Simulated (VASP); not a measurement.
# TlCuCl3 (Pm-3m) in VASP: single point with r2SCAN

Aim: the single point of TlCuCl3 with r2SCAN.

Everything below comes from runs of VASP 6.6.1. Logs are shortened: lines on timing, memory, paths and dates and some standing lists are left out, and cuts for length are marked.

## Step 1: The cell of the first run

It takes space group Pm-3m (No. 221, cubic). The conventional cell has a = 4.820 Å, b = 4.820 Å, c = 4.820 Å, α = 90.00°, β = 90.00°, γ = 90.00°. Within 4.5 Å of Tl (site symmetry m-3m) lie 12 Cl at 3.41 Å and 8 Cu at 4.17 Å. Cu (site symmetry m-3m) has 6 Cl at 2.41 Å within 3.2 Å. Within 3.2 Å of Cl (site symmetry 4/mmm) lie 2 Cu at 2.41 Å.

## Step 2: Single point, r2SCAN

Contents of POSCAR:

```
TlCuCl3
1.0
    4.8201365700      0.0000000000      0.0000000000
    0.0000000000      4.8201365700      0.0000000000
    0.0000000000      0.0000000000      4.8201365700
Tl Cu Cl
1 1 3
Direct
    0.0000000000      0.0000000000      0.0000000000
    0.4999999990      0.4999999990      0.4999999990
    0.0000000000      0.4999999990      0.4999999990
    0.4999999990      0.0000000000      0.4999999990
    0.4999999990      0.4999999990      0.0000000000
```

Contents of INCAR.step1:

```
SYSTEM = TlCuCl3
ALGO     = Normal         ! electronic algorithm
EDIFF    = 1E-5           ! SCF threshold, eV
ENCUT    = 660            ! plane-wave cutoff, eV
GGA      = PE             ! functional
GGA_COMPAT= .False.      
ISMEAR   = 1              ! smearing method
LASPH    = .True.         ! aspherical terms in the spheres
LCHARG   = .False.        ! write CHGCAR
LREAL    = .False.        ! projectors in reciprocal space
LWAVE    = .True.         ! write WAVECAR
NBANDS   = 30             ! bands
NELM     = 120            ! most SCF steps
PREC     = Accurate       ! precision mode
SIGMA    = 0.1            ! smearing width, eV
```

Contents of INCAR.step2:

```
SYSTEM = TlCuCl3
ALGO     = Normal         ! electronic algorithm
EDIFF    = 1E-6           ! SCF threshold, eV
ENCUT    = 660            ! plane-wave cutoff, eV
GGA_COMPAT= .False.      
ISIF     = 2              ! what is computed and relaxed
ISMEAR   = 1              ! smearing method
ISTART   = 1            
LASPH    = .True.         ! aspherical terms in the spheres
LCHARG   = .False.        ! write CHGCAR
LMIXTAU  = .True.       
LREAL    = .False.        ! projectors in reciprocal space
LWAVE    = .False.        ! write WAVECAR
METAGGA  = R2SCAN         ! meta-GGA
NBANDS   = 30             ! bands
NELM     = 120            ! most SCF steps
PREC     = Accurate       ! precision mode
SIGMA    = 0.1            ! smearing width, eV
```

Contents of KPOINTS:

```
k-points
0
Gamma
  5 5 5
  0 0 0
```

Potentials or basis: VASP PAW PBE potentials, release 64 (Tl_d, Cu, Cl).

The run is started by

```sh
cat potpaw_PBE.64/Tl_d/POTCAR potpaw_PBE.64/Cu/POTCAR potpaw_PBE.64/Cl/POTCAR > POTCAR
cp INCAR.step1 INCAR
mpirun -np 1 vasp_std > vasp.out
cp INCAR.step2 INCAR
mpirun -np 1 vasp_std > vasp.out
```

OUTCAR:

```text
SYSTEM = TlCuCl3
   EDIFF = 1E-6
   ENCUT = 660
   ISIF = 2
   ISMEAR = 1
   ISTART = 1
   LASPH = .True.
   LREAL = .False.
   METAGGA = R2SCAN
   NELM = 120
   PREC = Accurate

 ion  position               nearest neighbor table
   1  0.000  0.000  0.000-
   2  0.500  0.500  0.500-   3 2.41   4 2.41   5 2.41   3 2.41   4 2.41   5 2.41
   3  0.000  0.500  0.500-   2 2.41   2 2.41
   4  0.500  0.000  0.500-   2 2.41   2 2.41
   5  0.500  0.500  0.000-   2 2.41   2 2.41

  LATTYP: Found a simple cubic cell.
 ALAT       =     4.8201365700

  Lattice vectors:

 A1 = (   4.8201365700,   0.0000000000,   0.0000000000)
 A2 = (   0.0000000000,   4.8201365700,   0.0000000000)
 A3 = (   0.0000000000,   0.0000000000,   4.8201365700)

Analysis of symmetry for initial positions (statically):
=====================================================================
 Subroutine PRICEL returns:
 Original cell was already a primitive cell.

 Routine SETGRP: Setting up the symmetry group for a
 simple cubic supercell.

 Subroutine GETGRP returns: Found 48 space group operations
 (whereof 48 operations were pure point group operations)
 out of a pool of 48 trial point group operations.

The static configuration has the point symmetry O_h .

Analysis of symmetry for dynamics (positions and initial velocities):
=====================================================================
 Subroutine PRICEL returns:
 Original cell was already a primitive cell.

 Routine SETGRP: Setting up the symmetry group for a
 simple cubic supercell.

 Subroutine GETGRP returns: Found 48 space group operations
 (whereof 48 operations were pure point group operations)
 out of a pool of 48 trial point group operations.

The dynamic configuration has the point symmetry O_h .

 Subroutine INISYM returns: Found 48 space group operations
 (whereof 48 operations are pure point group operations),
 and found     1 'primitive' translations

----------------------------------------------------------------------------------------

                                     Primitive cell

  volume of cell :     111.9897

  direct lattice vectors                    reciprocal lattice vectors
     4.820136570  0.000000000  0.000000000     0.207463001  0.000000000  0.000000000
     0.000000000  4.820136570  0.000000000     0.000000000  0.207463001  0.000000000
     0.000000000  0.000000000  4.820136570     0.000000000  0.000000000  0.207463001

  length of vectors
[... 74 lines left out ...]
   LREAL  =      F    real-space projection
   EDIFFG = 0.1E-04   stopping-criterion for IOM
   NSW    =      0    number of steps for IOM
   IBRION =     -1    ionic relax: 0-MD 1-quasi-New 2-CG
   NFREE  =      0    steps in history (QN), initial steepest desc. (CG)
   ISIF   =      2    stress and relaxation
   ISYM   =      2    0-nonsym 1-usesym 2-fastsym
   POTIM  = 0.5000    time-step for ionic-motion
   TEBEG  =    0.0;   TEEND  =   0.0 temperature during run
   PSTRESS=    0.0 pullay stress
   NELECT =      45.0000    total number of electrons
   NUPDOWN=      -1.0000    fix difference up-down
   EMIN   =  10.00;   EMAX   =-10.00  energy-range for DOS
   EFERMI =   0.00;   METHOD = LEGACY
   ISMEAR =     1;   SIGMA  =   0.10  broadening in eV -4-tet -1-fermi 0-gaus
   EFERMI_NEDOS =   21; number of points for ismear=-14 and -15
   IALGO  =     38    algorithm
   IMIX   =      4    mixing-type and parameters
     AMIX     =   0.40;   BMIX     =  1.00
     AMIX_MAG =   1.60;   BMIX_MAG =  1.00
  volume/ion in A,a.u.               =      22.40       151.15
  Fermi-wavevector in a.u.,A,eV,Ry     =   1.208054  2.282891 19.856265  1.459394
  Thomas-Fermi vector in A             =   2.343673
   LORBIT       =      0    0 simple, 1 ext, 2 COOP (PROOUT), +10 PAW based schemes
   METAGGA = R2SCAN    functional components
   LHFCALC =     F    Hartree Fock is set to
   AEXX    =    0.0000 exact exchange contribution
   IVDW    =     0    specifies the selected vdW correction
   LEPSILON=     F    determine dielectric tensor
   LRPA    =     F    only Hartree local field effects (RPA)
 non-spin polarized calculation
 Methfessel and Paxton  Order N= 1 SIGMA  =   0.10
  energy-cutoff  :      660.00
  volume of cell :      111.99
 maximum number of plane-waves:      4341
   NGX = 21   NGY = 21   NGZ = 21

 number of electron      45.0000000 magnetization

 Free energy of the ion-electron system (eV)
  ---------------------------------------------------
  ext. energy  EPLUGINS =         0.00000000
  ---------------------------------------------------
  free energy    TOTEN  =       -86.68195313 eV

  energy without entropy =      -86.67889243  energy(sigma->0) =      -86.68093290

 E-fermi :   2.3913     XC(G=0): -10.0489

 val. band max:        2.3879570005   @ k =   0.4000   0.2000   0.2000
 cond. band min:       3.0297714349   @ k =   0.4000   0.4000   0.4000
 fundamental gap:      0.6418144344
 Fermi energy:         2.3913447557

 k-point     1 :       0.0000    0.0000    0.0000
  band No.  band energies     occupation
      1     -13.0743      2.00000
      2     -11.9372      2.00000
      3     -11.9372      2.00000
      4      -7.1711      2.00000
      5      -7.1711      2.00000
      6      -7.1677      2.00000
[... 319 lines left out ...]
     29      10.4881      0.00000
     30      12.9437      0.00000

------------------------ aborting loop because EDIFF is reached ----------------------------------------

  FORCE on cell =-STRESS in cart. coord.  units (eV):
  Direction    XX          YY          ZZ          XY          YZ          ZX
  --------------------------------------------------------------------------------------
  -------------------------------------------------------------------------------------
  Total       -0.1161558     -0.1161558     -0.1161558     -0.0000000     -0.0000000      0.0000000
  in kB       -1.6617803     -1.6617803     -1.6617803     -0.0000000     -0.0000000      0.0000000
  external PRESSURE =      -1.6617803 kB  Pullay stress =       0.0000000 kB

 VOLUME and BASIS-vectors are now :
 -----------------------------------------------------------------------------
  energy-cutoff  :      660.00
  volume of cell :      111.99
      direct lattice vectors                 reciprocal lattice vectors
     4.820136570  0.000000000  0.000000000     0.207463001  0.000000000  0.000000000
     0.000000000  4.820136570  0.000000000     0.000000000  0.207463001  0.000000000
     0.000000000  0.000000000  4.820136570     0.000000000  0.000000000  0.207463001

 POSITION                                       TOTAL-FORCE (eV/Angst)
 -----------------------------------------------------------------------------------
      0.00000      0.00000      0.00000         0.000000      0.000000      0.000000
      2.41007      2.41007      2.41007         0.000000      0.000000      0.000000
      0.00000      2.41007      2.41007         0.000000      0.000000      0.000000
      2.41007      0.00000      2.41007         0.000000      0.000000      0.000000
      2.41007      2.41007      0.00000         0.000000      0.000000      0.000000
 -----------------------------------------------------------------------------------
    total drift:                                0.000011      0.000011      0.000011

  FREE ENERGIE OF THE ION-ELECTRON SYSTEM (eV)
  ---------------------------------------------------
  free  energy   TOTEN  =       -86.6819531341 eV

  energy  without entropy=      -86.6788924278  energy(sigma->0) =      -86.68093290
```

OUTCAR.step1:

```text
SYSTEM = TlCuCl3
   EDIFF = 1E-5
   ENCUT = 660
   GGA = PE
   ISMEAR = 1
   LASPH = .True.
   LREAL = .False.
   NELM = 120
[... 543 lines left out ...]
      0.00000      2.41007      2.41007         0.000000      0.000000      0.000000
      2.41007      0.00000      2.41007         0.000000      0.000000      0.000000
      2.41007      2.41007      0.00000         0.000000      0.000000      0.000000
 -----------------------------------------------------------------------------------
    total drift:                                0.000011      0.000011      0.000011

  FREE ENERGIE OF THE ION-ELECTRON SYSTEM (eV)
  ---------------------------------------------------
  free  energy   TOTEN  =       -14.9623593848 eV

  energy  without entropy=      -14.9593512735  energy(sigma->0) =      -14.96135668
```

OSZICAR.step1:

```text
N       E                     dE             d eps       ncg     rms          rms(c)
DAV:   1     0.440833648646E+03    0.44083E+03   -0.23509E+04   600   0.185E+03
DAV:   2     0.407221215410E+02   -0.40011E+03   -0.37702E+03   636   0.417E+02
DAV:   3    -0.143893029879E+02   -0.55111E+02   -0.53172E+02   794   0.138E+02
DAV:   4    -0.171984738786E+02   -0.28092E+01   -0.28013E+01   718   0.313E+01
DAV:   5    -0.173037800321E+02   -0.10531E+00   -0.10519E+00   804   0.603E+00    0.119E+01
DAV:   6    -0.162868987647E+02    0.10169E+01   -0.39218E+01   816   0.803E+01    0.929E+00
DAV:   7    -0.149121169919E+02    0.13748E+01   -0.65992E+00   836   0.698E+01    0.364E+00
DAV:   8    -0.149656010135E+02   -0.53484E-01   -0.92290E-01   706   0.529E+00    0.122E+00
DAV:   9    -0.149613428106E+02    0.42582E-02   -0.50561E-02   908   0.603E+00    0.234E-01
DAV:  10    -0.149622392451E+02   -0.89643E-03   -0.13394E-02   928   0.212E+00    0.150E-01
DAV:  11    -0.149622762242E+02   -0.36979E-04   -0.92734E-04   898   0.549E-01    0.643E-02
DAV:  12    -0.149623549373E+02   -0.78713E-04   -0.14399E-04   784   0.210E-01    0.298E-02
DAV:  13    -0.149623593848E+02   -0.44474E-05   -0.49812E-05   664   0.207E-01
   1 F= -.14962359E+02 E0= -.14961357E+02  d E =-.300811E-02
```

Run time: 2.8 min. Hardware: 1 thread of Intel Xeon 8481C, shared host; peak memory 0.28 GiB.

What came out:

```yaml
Free_energy: -86.6820 eV
Pressure: -0.2 GPa
Band_gap_on_the_k_mesh: zero (an odd number of electrons rules out a gap without spin polarisation)
```

Caveat: the PAW data sets were made with another functional, which shifts forces and pressure a little; spin-orbit coupling is left out, which moves the levels of the heavy elements; an odd number of electrons without spin polarisation forces a metal; a magnetic or distorted state may lie lower. With open d or f shells a metallic result of r2SCAN can be an artefact of self-interaction; +U or a hybrid may open a gap.

The gap in the log of VASP goes by the Fermi energy; the results here count the filled bands.